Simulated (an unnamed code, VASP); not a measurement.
# NiHSO in two plane-wave programs, part 2 of 2

Wanted: the spread between two codes on one cell, functional and k mesh. The structure shown is the start of the unnamed-code relaxation below; VASP solves that cell, so the two are compared at the walk's first step.

VASP 6.6.1 and the unnamed code.

So far: The structure; the unnamed code: relaxation, PBE.

### Step 3. VASP: single point, PBE, start cell

Level of this step: PBE, spin-polarised from a ferromagnetic start; plane waves and PAW (Ni, S, O, H) (VASP).

The same cell, functional, mesh and smearing now go to VASP, with its own data sets.

Lines of VASP's logs that name or quote its potential files are left out.

INCAR

```
SYSTEM = NiHSO
PREC = Accurate
ENCUT = 520
EDIFF = 1E-06
NELM = 200
ISMEAR = -1
SIGMA = 0.05
LREAL = .FALSE.
ALGO = Normal
GGA = PE
NBANDS = 20
ISPIN = 2
MAGMOM = 0.59 0.02 0.26 0.02
LASPH = .TRUE.
LMAXMIX = 4
LORBIT = 11
LWAVE = .FALSE.
LCHARG = .FALSE.
ISIF = 2
LDIPOL = .TRUE.
IDIPOL = 3
DIPOL = 0.5 0.5 0.311
LVHAR = .TRUE.
GGA_COMPAT = .FALSE.
NELMDL = -8
```

POSCAR

```
NiHSO
1.0
    3.3428360000      0.0000000000      0.0000000000
    1.6714180000      2.8949810000      0.0000000000
    0.0000000000      0.0000000000     30.5122320000
Ni S O H
1 1 1 1
Direct
    0.6666667242      0.6666665515      0.2926743937
    0.3333333909      0.3333332182      0.3300217106
    0.0000000575      0.9999998848      0.2561968590
    0.3333333909      0.3333332182      0.3661893368
```

KPOINTS

```
Automatic mesh
0
Gamma
8 8 1
0 0 0
```

Potentials, in the order of the species: Ni, S, O and H (PBE family, release 64).

Command:

```
$ mpirun -np 1 vasp_std
```

Numbers of over 12 decimals in the logs are rounded to 6 here.

The program printed:

```text
[banner, memory and clock lines left out]
running    1 mpi-ranks, on    1 nodes
 distrk:  each k-point on    1 cores,    1 groups
 distr:  one band on    1 cores,    1 groups

 POSCAR found type information on POSCAR NiS O H
 POSCAR found :  4 types and       4 ions
 LDA part: xc-table for (Slater+PW92), standard interpolation
 POSCAR, INCAR and KPOINTS ok, starting setup
 FFT: planning ... GRIDC
 FFT: planning ... GRID_SOFT
 FFT: planning ... GRID
 WAVECAR not read
 entering main loop
       N       E                     dE             d eps       ncg     rms          rms(c)
DAV:   1     0.179934578765E+03    0.17993E+03   -0.76739E+03   800   0.819E+02
DAV:   2     0.109766487999E+02   -0.16896E+03   -0.15769E+03  1084   0.206E+02
DAV:   3    -0.213959657506E+02   -0.32373E+02   -0.31656E+02  1084   0.935E+01
DAV:   4    -0.223659103906E+02   -0.96994E+00   -0.96666E+00  1116   0.211E+01
DAV:   5    -0.223858215930E+02   -0.19911E-01   -0.19907E-01  1152   0.284E+00
DAV:   6    -0.223862763574E+02   -0.45476E-03   -0.45472E-03  1096   0.379E-01
DAV:   7    -0.223863013841E+02   -0.25027E-04   -0.25026E-04  1176   0.826E-02
DAV:   8    -0.223863020909E+02   -0.70686E-06   -0.70676E-06  1044   0.119E-02    0.224E+01
DAV:   9    -0.318746352054E+02   -0.94883E+01   -0.74147E+01  1172   0.134E+02    0.442E+01
DAV:  10    -0.193132138257E+02    0.12561E+02   -0.22255E+01  1092   0.622E+01    0.202E+01
DAV:  11    -0.169915299131E+02    0.23217E+01   -0.17257E+01  1080   0.782E+01    0.953E+00
DAV:  12    -0.165285327784E+02    0.46300E+00   -0.31360E+00  1240   0.224E+01    0.276E+00
DAV:  13    -0.164812192070E+02    0.47314E-01   -0.37776E-01  1236   0.561E+00    0.130E+00
DAV:  14    -0.164516932881E+02    0.29526E-01   -0.61272E-02  1088   0.294E+00    0.101E+00
[...]
DAV:  32    -0.164932309901E+02   -0.89485E-04   -0.52158E-07   744   0.246E-03    0.106E-03
DAV:  33    -0.164932793466E+02   -0.48357E-04   -0.24711E-07   696   0.164E-03    0.754E-04
DAV:  34    -0.164933148037E+02   -0.35457E-04   -0.23776E-07   736   0.298E-03    0.664E-04
DAV:  35    -0.164933283777E+02   -0.13574E-04   -0.15289E-07   716   0.113E-03    0.416E-04
DAV:  36    -0.164933335798E+02   -0.52020E-05   -0.43738E-08   760   0.115E-03    0.190E-04
DAV:  37    -0.164933357926E+02   -0.22128E-05   -0.11811E-08   776   0.386E-04    0.114E-04
DAV:  38    -0.164933374008E+02   -0.16082E-05   -0.98954E-09   696   0.329E-04    0.815E-05
DAV:  39    -0.164933382798E+02   -0.87897E-06   -0.36037E-09   708   0.165E-04
   1 F= -.16493338E+02 E0= -.16486941E+02  d E =-.127952E-01  mag=     1.0099
```

From OUTCAR (step 3):

```text
ion  position               nearest neighbor table
   1  0.667  0.667  0.293-   3 2.23   3 2.23   3 2.23   2 2.24   2 2.24   2 2.24
   2  0.333  0.333  0.330-   4 1.10   1 2.24   1 2.24   1 2.24
   3  0.000  1.000  0.256-   1 2.23   1 2.23   1 2.23
   4  0.333  0.333  0.366-   2 1.10

  LATTYP: Found a hexagonal cell.
 ALAT       =     3.3428360895
 C/A-ratio  =     9.1276482553

 Subroutine GETGRP returns: Found  6 space group operations
 (whereof  6 operations were pure point group operations)

The static configuration has the point symmetry C_3v.

 Found     10 irreducible k-points:

   k-points           NKPTS =     10   k-points in BZ     NKDIM =     10   number of bands    NBANDS=     20

   dimension x,y,z NGX =    28 NGY =   28 NGZ =  240
   dimension x,y,z NGXF=    56 NGYF=   56 NGZF=  480

   ENCUT  =  520.0 eV  38.22 Ry    6.18 a.u.   6.22  6.22 56.73*2*pi/ulx,y,z

   NELECT =      23.0000    total number of electrons

 k-points in reciprocal lattice and weights: Automatic mesh
   0.00000000  0.00000000  0.00000000       0.016
   0.12500000  0.00000000  0.00000000       0.094
   0.25000000  0.00000000  0.00000000       0.094
   0.37500000 -0.00000000  0.00000000       0.094
   0.50000000  0.00000000  0.00000000       0.047
   0.25000000  0.12500000  0.00000000       0.094
   0.37500000  0.12500000  0.00000000       0.188
   0.50000000  0.12500000  0.00000000       0.188
   0.50000000  0.25000000  0.00000000       0.094
  -0.37500000  0.25000000  0.00000000       0.094

 dipolmoment           0.000000      0.000000     -0.295530 electrons x Angstroem

 average (electrostatic) potential at core
       1 -95.5868       2 -96.6437       3 -78.4618       4 -46.5045

 E-fermi :  -3.8332

 spin component 1
 k-point     1 :       0.0000    0.0000    0.0000
  band No.  band energies     occupation
    ...
      7      -5.9483      1.00000
      8      -5.9483      1.00000
      9      -4.9366      1.00000
     10      -4.8820      1.00000
     11      -4.8820      1.00000
     12      -3.1499      0.00000
     13      -3.1499      0.00000
     14      -2.0324      0.00000
     15      -0.9603      0.00000
     16      -0.2740      0.00000
    ...

 k-point     2 :       0.1250    0.0000    0.0000
  band No.  band energies     occupation
    ...
      7      -6.1967      1.00000
      8      -6.0921      1.00000
      9      -5.2189      1.00000
     10      -4.8502      1.00000
     11      -4.7696      1.00000
     12      -3.6511      0.02551
     13      -3.2485      0.00001
     14      -1.7216      0.00000
     15      -0.6765      0.00000
     16       0.0110      0.00000
    ...

 k-point     3 :       0.2500    0.0000    0.0000
  band No.  band energies     occupation
    ...
      8      -6.2866      1.00000
      9      -5.3464      1.00000
     10      -4.9857      1.00000
     11      -4.9161      1.00000
     12      -4.1838      0.99910
     13      -3.3597      0.00008
     14      -0.9559      0.00000
     15       0.1508      0.00000
     16       0.8272      0.00000
     17       1.3699      0.00000
    ...

 k-point     4 :       0.3750   -0.0000    0.0000
  band No.  band energies     occupation
    ...
      8      -6.2699      1.00000
      9      -5.5342      1.00000
     10      -5.3601      1.00000
     11      -5.2277      1.00000
     12      -4.1648      0.99868
     13      -3.3527      0.00007
     14       0.0420      0.00000
     15       1.1811      0.00000
     16       1.5446      0.00000
     17       2.1467      0.00000
    ...

 k-point     5 :       0.5000    0.0000    0.0000
  band No.  band energies     occupation
    ...
      8      -6.1347      1.00000
      9      -5.6340      1.00000
     10      -5.6186      1.00000
     11      -5.3561      1.00000
     12      -4.0915      0.99432
     13      -3.3328      0.00004
     14       0.4143      0.00000
     15       1.4666      0.00000
     16       1.9175      0.00000
     17       3.1782      0.00000
    ...

 k-point     6 :       0.2500    0.1250    0.0000
  band No.  band energies     occupation
    ...
      8      -6.2181      1.00000
      9      -5.3373      1.00000
     10      -4.9447      1.00000
     11      -4.7830      1.00000
     12      -3.9303      0.87457
     13      -3.5558      0.00388
     14      -1.1878      0.00000
     15      -0.1210      0.00000
     16       0.5626      0.00000
     17       1.3504      0.00000
    ...

  Total       -1.9732529     -1.9732531      9.7510112      0.0000000      0.0000000      0.0000000
  in kB      -10.7067724    -10.7067732     52.9085026      0.0000000      0.0000000      0.0000000
  external PRESSURE =      10.4983190 kB  Pullay stress =       0.0000000 kB

  energy-cutoff  :      520.00
  volume of cell :      295.28
      direct lattice vectors                 reciprocal lattice vectors
     3.342836000  0.000000000  0.000000000     0.299147191 -0.172712705  0.000000000
     1.671418000  2.894981000  0.000000000     0.000000000  0.345425410  0.000000000
     0.000000000  0.000000000 30.512232000     0.000000000  0.000000000  0.032773741

 POSITION                                       TOTAL-FORCE (eV/Angst)
 -----------------------------------------------------------------------------------
      3.34284      1.92999      8.93015        -0.000000      0.000000     -1.418790
      1.67142      0.96499     10.06970         0.000000     -0.000000    -12.662567
      1.67142      2.89498      7.81714         0.000000      0.000000      2.196924
      1.67142      0.96499     11.17325        -0.000000      0.000000     11.884433
 -----------------------------------------------------------------------------------
    total drift:                                0.000001      0.000611      0.000283

  FREE ENERGIE OF THE ION-ELECTRON SYSTEM (eV)
  ---------------------------------------------------
  free  energy   TOTEN  =       -16.4933382798 eV

  energy  without entropy=      -16.4805431249  energy(sigma->0) =      -16.48694070

 vacuum level on the upper side and lower side of the slab        -1.213         4.313

 total charge
# of ion       s       p       d       tot
------------------------------------------
    1        0.374   0.457   8.238   9.070
    2        1.342   2.566   0.000   3.908
    3        1.598   3.137   0.000   4.736
    4        0.781   0.096   0.000   0.877
--------------------------------------------------
tot          4.096   6.256   8.238  18.591

 magnetization (x)
# of ion       s       p       d       tot
------------------------------------------
    1       -0.005  -0.007   0.560   0.548
    2        0.018   0.006   0.000   0.024
    3        0.004   0.322   0.000   0.327
    4        0.003   0.001   0.000   0.005
--------------------------------------------------
tot          0.020   0.323   0.560   0.903

[... 6 further parts left out ...]
```

### Step 4. Differences

Known differences besides the potentials themselves: VASP starts from the moments at which the unnamed code ended; the unnamed code cuts the interaction across the vacuum, VASP repeats the sheet with a dipole correction (LDIPOL); the data sets hold 31 valence electrons in the unnamed code (on its default PAW (the set named soft_2) files) and 23 in VASP; the cutoff is 420 eV in the unnamed code and 520 eV in VASP. Total energies have different zeros and are not compared.

Forces (eV/Å; atoms numbered as in POSCAR):

```csv
atom,"unnamed code x, y, z","VASP x, y, z"
Ni1,"0.000, 0.000, -1.408","0.000, 0.000, -1.419"
S2,"0.000, 0.000, -13.190","0.000, 0.000, -12.663"
O3,"0.000, 0.000, 2.231","0.000, 0.000, 2.197"
H4,"0.000, 0.000, 12.367","0.000, 0.000, 11.884"
```

The forces differ by 207 meV/Å r.m.s., which is 4.1 % of the r.m.s. force of 5.070 eV/Å (both taken over all components). Moments aren't recorded for both runs of this pair, so they may hold unlike magnetic states. Where the cell holds vacuum, a pressure given here is an average over it and none of the material.

### Step 5. Other set-ups

Further runs change the set-up of one program: the unnamed code's method, potentials or start, or VASP's data sets, cutoff or form of LDA. The table gives that difference for each run.

```csv
run,r.m.s. force difference (meV/Å)
as above,207
"VASP with the data sets Ni_sv_GW, S, O and H",203
```

### Step 6. Outcome

| Property | Result |
| --- | --- |
| r.m.s. force difference (single point, PBE, start cell) | 4.1 % of the r.m.s. force |

In words: The r.m.s. force difference is 4.1 % of the r.m.s. force (single point, PBE, start cell), beyond the 3 % picked in this series as the mark of a large difference. The data sets hold unlike numbers of valence electrons (31 in the unnamed code and 23 in VASP), so part of the differences may come from the potentials. For single point, PBE, start cell, no further run moves any of the tabulated differences by more than a quarter of its size. Such differences can come from data sets, numerical settings and the points named under the comparisons, not from the functional's error against experiment.

[Lines on the potential files, build, host, timing and source positions are cut from VASP's logs without a mark.]

[Logs are printed without paths, hosts, clocks, repeated set-up lines and the standing remarks that a program may print on its own settings, such as how far it seeks lower states.]

[Hosts, paths, dates, database ids (printed as entryN), source tags and the programs' standing remarks are cut or masked in the printed files.]

[VASP runs that did not converge can be left out without a line of their own.]
